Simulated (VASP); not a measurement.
Wanted: the native input for a VASP 6.6.1 run.

```
Task                   : single point
Functional             : BLYP
Dispersion             : D3(BJ)
Potentials or basis    : VASP PAW PBE potentials, release 64 (Hf_pv, Au)
Cutoff                 : 500 eV
k mesh                 : 6 × 6 × 6
Occupations            : fermi-dirac, width 0.1 eV
Spin                   : no spin polarisation
Dipole correction      : no
Further INCAR settings : ALGO = Normal; EDIFF = 1e-06; NBANDS = 28
```

The structure of Hf3Au lies in POSCAR:

```
Hf3Au
1.0
    4.2880870485      0.0000000000      0.0000000000
    0.0000000000      4.2880870485      0.0000000000
    0.0000000000      0.0000000000      4.2880870485
Hf Au
3 1
Direct
    0.5000000000      0.0000000000      0.0000000000
    0.0000000000      0.5000000000      0.0000000000
    0.0000000000      0.0000000000      0.5000000000
    0.5000000000      0.5000000000      0.5000000000
```

These files were run (other wordings do the same):

INCAR

```
AGGAC = 1.0
AGGAX = 1.0
ALDAC = 0.0
ALDAX = 1.0
ALGO = Normal
EDIFF = 1E-6
ENCUT = 500
GGA = B5
GGA_COMPAT = F
ISIF = 2
ISMEAR = -1
IVDW = 12
LASPH = T
LCHARG = F
LREAL = F
LWAVE = F
NBANDS = 28
NELM = 120
PREC = Accurate
SIGMA = 0.1
VDW_A1 = 0.4298
VDW_A2 = 4.2359
VDW_S6 = 1.0
VDW_S8 = 2.6996
```

KPOINTS

```
k-points
0
Gamma
  6 6 6
```

Potentials or basis: VASP PAW PBE potentials, release 64 (Hf_pv, Au).

Command:

```bash
$ cat potpaw_PBE.64/Hf_pv/POTCAR potpaw_PBE.64/Au/POTCAR > POTCAR
$ mpirun -np 1 vasp_std > vasp.out
```

Results of the run:

- Pressure: 0.0 GPa
- Band gap on the k mesh: zero (an odd number of electrons rules out a gap without spin polarisation)
- Dispersion energy per atom: -1.297 eV

Caveat: the dispersion term is far too large for a dense solid, which distorts pressure and volume; the PAW data sets were made with another functional, which shifts forces and pressure a little; spin-orbit coupling is left out, which moves the levels of the heavy elements.

It took 38 s on 1 thread of Intel Xeon 8481C, on a shared host, peak memory 0.2 GiB.
